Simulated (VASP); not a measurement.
# KCo2As2 (I4/mmm) in VASP: single point with r2SCAN

Aim: the single point of KCo2As2 with r2SCAN.

Program: VASP 6.6.1. These are calculated values, not measurements. Logs are shortened: lines on timing, memory, paths and dates and some standing lists are left out, and cuts for length are marked.

**1. The cell of the first run**

It takes space group I4/mmm (No. 139, tetragonal). Conventional cell: a = 3.743 Å, b = 3.743 Å, c = 13.647 Å, α = 90.00°, β = 90.00°, γ = 90.00°. K (site symmetry 4/mmm) has 8 As at 3.38 Å and 4 K at 3.74 Å and 8 Co at 3.89 Å within 4.4 Å. Within 3.0 Å of Co (site symmetry -4m2) lie 4 As at 2.29 Å and 4 Co at 2.65 Å. Within 3.0 Å of As (site symmetry 4mm) lie 4 Co at 2.29 Å.

**2. Single point, r2SCAN**

Input file POSCAR:

```
KCo2As2
1.0
   -1.8713609720      1.8713609720      6.8234206763
    1.8713609720     -1.8713609720      6.8234206763
    1.8713609720      1.8713609720     -6.8234206763
K Co As
1 2 2
Direct
    0.0000000000      0.0000000000      0.0000000000
    0.7500000000      0.2500000000      0.5000000000
    0.2500000000      0.7500000000      0.5000000000
    0.3462685066      0.3462685066      0.0000000000
    0.6537314934      0.6537314934      0.0000000000
```

Input file INCAR.step1:

```
SYSTEM = KCo2As2
ALGO = Normal
EDIFF = 1E-4
ENCUT = 520
GGA = PE
ISMEAR = -1
LASPH = .TRUE.
LCHARG = .FALSE.
LREAL = .FALSE.
LWAVE = .TRUE.
NBANDS = 26
NELM = 100
PREC = Accurate
SIGMA = 0.02
```

Input file INCAR.step2:

```
SYSTEM = KCo2As2
ALGO = Normal
EDIFF = 1E-7
ENCUT = 520
ISIF = 2
ISMEAR = -1
ISTART = 1
LASPH = .TRUE.
LCHARG = .TRUE.
LELF = .TRUE.
LMIXTAU = .TRUE.
LREAL = .FALSE.
LVHAR = .TRUE.
LWAVE = .FALSE.
METAGGA = R2SCAN
NBANDS = 26
NELM = 100
PREC = Accurate
SIGMA = 0.02
```

Input file KPOINTS:

```
k-points
0
G
  8 8 8
  0 0 0
```

Potentials or basis: VASP PAW PBE potentials, release 64 (K_sv, Co, As).

The run is started by

```bash
cat potpaw_PBE.64/K_sv/POTCAR potpaw_PBE.64/Co/POTCAR potpaw_PBE.64/As/POTCAR > POTCAR
cp INCAR.step1 INCAR
mpirun -np 1 vasp_std > vasp.out
cp INCAR.step2 INCAR
mpirun -np 1 vasp_std > vasp.out
```

OUTCAR:

```text
SYSTEM = KCo2As2
   EDIFF = 1E-7
   ENCUT = 520
   ISIF = 2
   ISMEAR = -1
   ISTART = 1
   LASPH = .TRUE.
   LREAL = .FALSE.
   METAGGA = R2SCAN
   NELM = 100
   PREC = Accurate

 ion  position               nearest neighbor table
   1  0.000  0.000  0.000-
   2  0.750  0.250  0.500-   4 2.29   5 2.29   4 2.29   5 2.29   3 2.65   3 2.65   3 2.65   3 2.65

   3  0.250  0.750  0.500-   4 2.29   5 2.29   4 2.29   5 2.29   2 2.65   2 2.65   2 2.65   2 2.65

   4  0.346  0.346  0.000-   3 2.29   2 2.29   2 2.29   3 2.29
   5  0.654  0.654  0.000-   3 2.29   2 2.29   2 2.29   3 2.29

  LATTYP: Found a body centered tetragonal cell.
 ALAT       =     3.7427219440
 C/A-ratio  =     3.6462343601

  Lattice vectors:

 A1 = (  -1.8713609720,   1.8713609720,   6.8234206763)
 A2 = (   1.8713609720,  -1.8713609720,   6.8234206763)
 A3 = (   1.8713609720,   1.8713609720,  -6.8234206763)

Analysis of symmetry for initial positions (statically):
=====================================================================
 Subroutine PRICEL returns:
 Original cell was already a primitive cell.

 Routine SETGRP: Setting up the symmetry group for a
 body centered tetragonal supercell.

 Subroutine GETGRP returns: Found 16 space group operations
 (whereof 16 operations were pure point group operations)
 out of a pool of 16 trial point group operations.

The static configuration has the point symmetry D_4h.

Analysis of symmetry for dynamics (positions and initial velocities):
=====================================================================
 Subroutine PRICEL returns:
 Original cell was already a primitive cell.

 Routine SETGRP: Setting up the symmetry group for a
 body centered tetragonal supercell.

 Subroutine GETGRP returns: Found 16 space group operations
 (whereof 16 operations were pure point group operations)
 out of a pool of 16 trial point group operations.

The dynamic configuration has the point symmetry D_4h.

 Subroutine INISYM returns: Found 16 space group operations
 (whereof 16 operations are pure point group operations),
 and found     1 'primitive' translations

----------------------------------------------------------------------------------------

                                     Primitive cell

  volume of cell :      95.5823

  direct lattice vectors                    reciprocal lattice vectors
    -1.871360972  1.871360972  6.823420676     0.000000000  0.267185224  0.073277030
     1.871360972 -1.871360972  6.823420676     0.267185224  0.000000000  0.073277030
     1.871360972  1.871360972 -6.823420676     0.267185224  0.267185224  0.000000000

  length of vectors
     7.318678399  7.318678399  7.318678399     0.277051379  0.277051379  0.377856967

  position of ions in fractional coordinates (direct lattice)
     0.000000000  0.000000000  0.000000000
     0.750000000  0.250000000  0.500000000
     0.250000000  0.750000000  0.500000000
     0.346268507  0.346268507  0.000000000
     0.653731493  0.653731493  0.000000000

  ion indices of the primitive-cell ions
   primitive index   ion index
                 1           1
                 2           2
                 3           3
                 4           4
                 5           5

----------------------------------------------------------------------------------------

 KPOINTS: k-points

Automatic generation of k-mesh.
 Grid dimensions read from file:
 generate k-points for:    8    8    8

 Generating k-lattice:

  Cartesian coordinates                     Fractional coordinates (reciprocal lattice)
     0.000000000  0.033398153  0.009159629     0.125000000  0.000000000 -0.000000000
     0.033398153  0.000000000  0.009159629     0.000000000  0.125000000 -0.000000000
     0.033398153  0.033398153  0.000000000     0.000000000  0.000000000  0.125000000

  Length of vectors
     0.034631422  0.034631422  0.047232121

  Shift w.r.t. Gamma in fractional coordinates (k-lattice)
     0.000000000  0.000000000  0.000000000

 Subroutine IBZKPT returns following result:
 ===========================================

 Found     59 irreducible k-points:

 Following reciprocal coordinates:
            Coordinates               Weight
  0.000000  0.000000  0.000000      1.000000
  0.125000  0.000000 -0.000000      8.000000
  0.250000  0.000000 -0.000000      8.000000
  0.375000  0.000000 -0.000000      8.000000
  0.500000  0.000000 -0.000000      4.000000
  0.125000  0.125000 -0.000000      8.000000
[... 16 lines left out ...]
  0.250000  0.125000  0.125000     16.000000
  0.375000  0.125000  0.125000      8.000000
 [... further k-points ...]
   k-points           NKPTS =     59   k-points in BZ     NKDIM =     59   number of bands    NBANDS=     26
   number of dos      NEDOS =    301   number of ions     NIONS =      5
   total plane-waves  NPLWV = 157464
   dimension x,y,z NGX =    54 NGY =   54 NGZ =   54
   dimension x,y,z NGXF=   108 NGYF=  108 NGZF=  108
   ions per type =               1   2   2
   NGX,Y,Z   is equivalent  to a cutoff of  12.27, 12.27, 12.27 a.u.
   NGXF,Y,Z  is equivalent  to a cutoff of  24.53, 24.53, 24.53 a.u.
 SYSTEM =  KCo2As2
   PREC   = accura    normal or accurate (medium, high low for compatibility)
   ISTART =      1    job   : 0-new  1-cont  2-samecut
   ICHARG =      0    charge: 1-file 2-atom 10-const
   ISPIN  =      1    spin polarized calculation?
   LNONCOLLINEAR =      F non collinear calculations
   LSORBIT =      F    spin-orbit coupling
   LASPH  =      T    aspherical Exc in radial PAW
   ENCUT  =  520.0 eV  38.22 Ry    6.18 a.u.  13.61 13.61 13.61*2*pi/ulx,y,z
   NELM   =    100;   NELMIN=  2; NELMDL=  0     # of ELM steps
   EDIFF  = 0.1E-06   stopping-criterion for ELM
   LREAL  =      F    real-space projection
   EDIFFG = 0.1E-05   stopping-criterion for IOM
   NSW    =      0    number of steps for IOM
   IBRION =     -1    ionic relax: 0-MD 1-quasi-New 2-CG
   NFREE  =      0    steps in history (QN), initial steepest desc. (CG)
   ISIF   =      2    stress and relaxation
   ISYM   =      2    0-nonsym 1-usesym 2-fastsym
   POTIM  = 0.5000    time-step for ionic-motion
   TEBEG  =    0.0;   TEEND  =   0.0 temperature during run
   PSTRESS=    0.0 pullay stress
   NELECT =      37.0000    total number of electrons
   NUPDOWN=      -1.0000    fix difference up-down
   EMIN   =  10.00;   EMAX   =-10.00  energy-range for DOS
   EFERMI =   0.00;   METHOD = LEGACY
   ISMEAR =    -1;   SIGMA  =   0.02  broadening in eV -4-tet -1-fermi 0-gaus
   EFERMI_NEDOS =   21; number of points for ismear=-14 and -15
   IALGO  =     38    algorithm
   IMIX   =      4    mixing-type and parameters
     AMIX     =   0.40;   BMIX     =  1.00
     AMIX_MAG =   1.60;   BMIX_MAG =  1.00
  volume/ion in A,a.u.               =      19.12       129.00
  Fermi-wavevector in a.u.,A,eV,Ry     =   1.193117  2.254664 19.368272  1.423528
  Thomas-Fermi vector in A             =   2.329139
   LORBIT       =      0    0 simple, 1 ext, 2 COOP (PROOUT), +10 PAW based schemes
   METAGGA = R2SCAN    functional components
   LHFCALC =     F    Hartree Fock is set to
   AEXX    =    0.0000 exact exchange contribution
   IVDW    =     0    specifies the selected vdW correction
   LEPSILON=     F    determine dielectric tensor
   LRPA    =     F    only Hartree local field effects (RPA)
 non-spin polarized calculation
  energy-cutoff  :      520.00
  volume of cell :       95.58
 maximum number of plane-waves:      2594
   NGX = 27   NGY = 27   NGZ = 27

 number of electron      37.0000000 magnetization

 Free energy of the ion-electron system (eV)
  ---------------------------------------------------
  ext. energy  EPLUGINS =         0.00000000
  ---------------------------------------------------
  free energy    TOTEN  =       -63.83708604 eV

  energy without entropy =      -63.83435982  energy(sigma->0) =      -63.83572293

 E-fermi :   5.0861     XC(G=0): -10.6156

 val. band max:        5.0338756956   @ k =   0.3750   0.2500  -0.0000
 cond. band min:       5.0879377601   @ k =   0.3750   0.1250   0.1250
 fundamental gap:      0.0540620644
 Fermi energy:         5.0860966296

 k-point     1 :       0.0000    0.0000    0.0000
  band No.  band energies     occupation
      1     -27.4067      2.00000
      2     -10.2093      2.00000
      3     -10.0502      2.00000
      4     -10.0502      2.00000
      5      -8.3108      2.00000
      6      -6.5208      2.00000
[... 18 lines left out ...]
     25      10.2104      0.00000
     26      10.2328      0.00000

 k-point     2 :       0.1250    0.0000   -0.0000
  band No.  band energies     occupation
      1     -27.4030      2.00000
      2     -10.1943      2.00000
      3     -10.1122      2.00000
      4     -10.0454      2.00000
      5      -8.1672      2.00000
      6      -6.5197      2.00000
[... 18 lines left out ...]
     25      10.3523      0.00000
     26      10.6442      0.00000

 k-point     3 :       0.2500    0.0000   -0.0000
  band No.  band energies     occupation
      1     -27.3941      2.00000
      2     -10.2513      2.00000
      3     -10.1551      2.00000
      4     -10.0337      2.00000
      5      -7.7909      2.00000
      6      -6.5321      2.00000
[... 18 lines left out ...]
     25      10.5856      0.00000
     26      11.4316      0.00000

 k-point     4 :       0.3750    0.0000   -0.0000
  band No.  band energies     occupation
      1     -27.3852      2.00000
      2     -10.3792      2.00000
      3     -10.1133      2.00000
      4     -10.0220      2.00000
      5      -7.3074      2.00000
      6      -6.6195      2.00000
[... 18 lines left out ...]
     25      10.6268      0.00000
     26      11.8775      0.00000
[... 496 lines left out ...]
      1     -27.3820      2.00000
      2     -10.2348      2.00000
      3     -10.1861      2.00000
      4     -10.1114      2.00000
      5      -7.3761      2.00000
      6      -6.4235      2.00000
[... 18 lines left out ...]
     25      10.7378      0.00000
     26      11.0753      0.00000

 k-point    23 :       0.2500    0.1250    0.1250
  band No.  band energies     occupation
      1     -27.3733      2.00000
      2     -10.3295      2.00000
      3     -10.1807      2.00000
      4     -10.0815      2.00000
      5      -6.9644      2.00000
      6      -6.4251      2.00000
[... 18 lines left out ...]
     25      10.5135      0.00000
     26      10.7219      0.00000

 k-point    24 :       0.3750    0.1250    0.1250
  band No.  band energies     occupation
      1     -27.3697      2.00000
      2     -10.3749      2.00000
      3     -10.1712      2.00000
      4     -10.0687      2.00000
      5      -6.6100      2.00000
      6      -6.5972      2.00000
[... 18 lines left out ...]
     25      10.2366      0.00000
     26      10.8442      0.00000

 [... further k-points ...]
[... 5 lines left out ...]
  --------------------------------------------------------------------------------------
  -------------------------------------------------------------------------------------
  Total        0.0312710      0.0312710     -0.0067962      0.0000000     -0.0000000      0.0000000
  in kB        0.5241743      0.5241743     -0.1139196      0.0000000     -0.0000000      0.0000000
  external PRESSURE =       0.3114763 kB  Pullay stress =       0.0000000 kB

 VOLUME and BASIS-vectors are now :
 -----------------------------------------------------------------------------
  energy-cutoff  :      520.00
  volume of cell :       95.58
      direct lattice vectors                 reciprocal lattice vectors
    -1.871360972  1.871360972  6.823420676     0.000000000  0.267185224  0.073277030
     1.871360972 -1.871360972  6.823420676     0.267185224  0.000000000  0.073277030
     1.871360972  1.871360972 -6.823420676     0.267185224  0.267185224  0.000000000

 POSITION                                       TOTAL-FORCE (eV/Angst)
 -----------------------------------------------------------------------------------
      0.00000      0.00000      0.00000        -0.000000     -0.000000      0.000000
     -0.00000      1.87136      3.41171        -0.000000     -0.000000      0.000000
      1.87136     -0.00000      3.41171        -0.000000     -0.000000      0.000000
      0.00000      0.00000      4.72547        -0.000000     -0.000000     -0.008480
      0.00000      0.00000      8.92137         0.000000      0.000000      0.008480
 -----------------------------------------------------------------------------------
    total drift:                               -0.000000      0.000000      0.000000

  FREE ENERGIE OF THE ION-ELECTRON SYSTEM (eV)
  ---------------------------------------------------
  free  energy   TOTEN  =       -63.8370860407 eV

  energy  without entropy=      -63.8343598219  energy(sigma->0) =      -63.83572293
```

It took 25 min on 1 thread of Intel Xeon Platinum 8488C (Sapphire Rapids), shared host; peak memory 0.5 GiB.

What came out:

```
Free energy   : -63.8371 eV
Pressure      : 0.0 GPa
Largest force : 0.008 eV/Å
```

Forces in eV/Å, atoms in the order of the input:
```
K    0.000  0.000  0.000
Co   0.000  0.000  0.000
Co   0.000  0.000  0.000
As   0.000  0.000 -0.008
As   0.000  0.000  0.008
```

Levels at points of the mesh, in eV from the Fermi level:
```csv
k point,band 14,band 15,band 16,band 17,band 18,band 19,band 20,band 21,band 22,band 23
"(0.00, 0.00, 0.00)",-1.44,-1.36,-1.02,-0.39,-0.39,-0.15,1.86,2.75,2.75,3.63
"(0.50, 0.00, 0.00)",-2.01,-1.86,-1.84,-1.54,-1.44,0.73,0.77,1.80,2.05,3.94
"(0.50, 0.50, 0.00)",-2.38,-2.33,-2.12,-1.31,-1.23,-1.15,-1.15,0.25,0.27,4.15
"(0.50, 0.50, 0.50)",-1.46,-1.02,-0.61,-0.36,-0.36,-0.29,-0.15,2.67,2.67,3.81
```

Caveat: the PAW data sets were made with another functional, which shifts forces and pressure a little. Spin polarisation is off, so any magnetic state and its effect on volume and gap are missing.
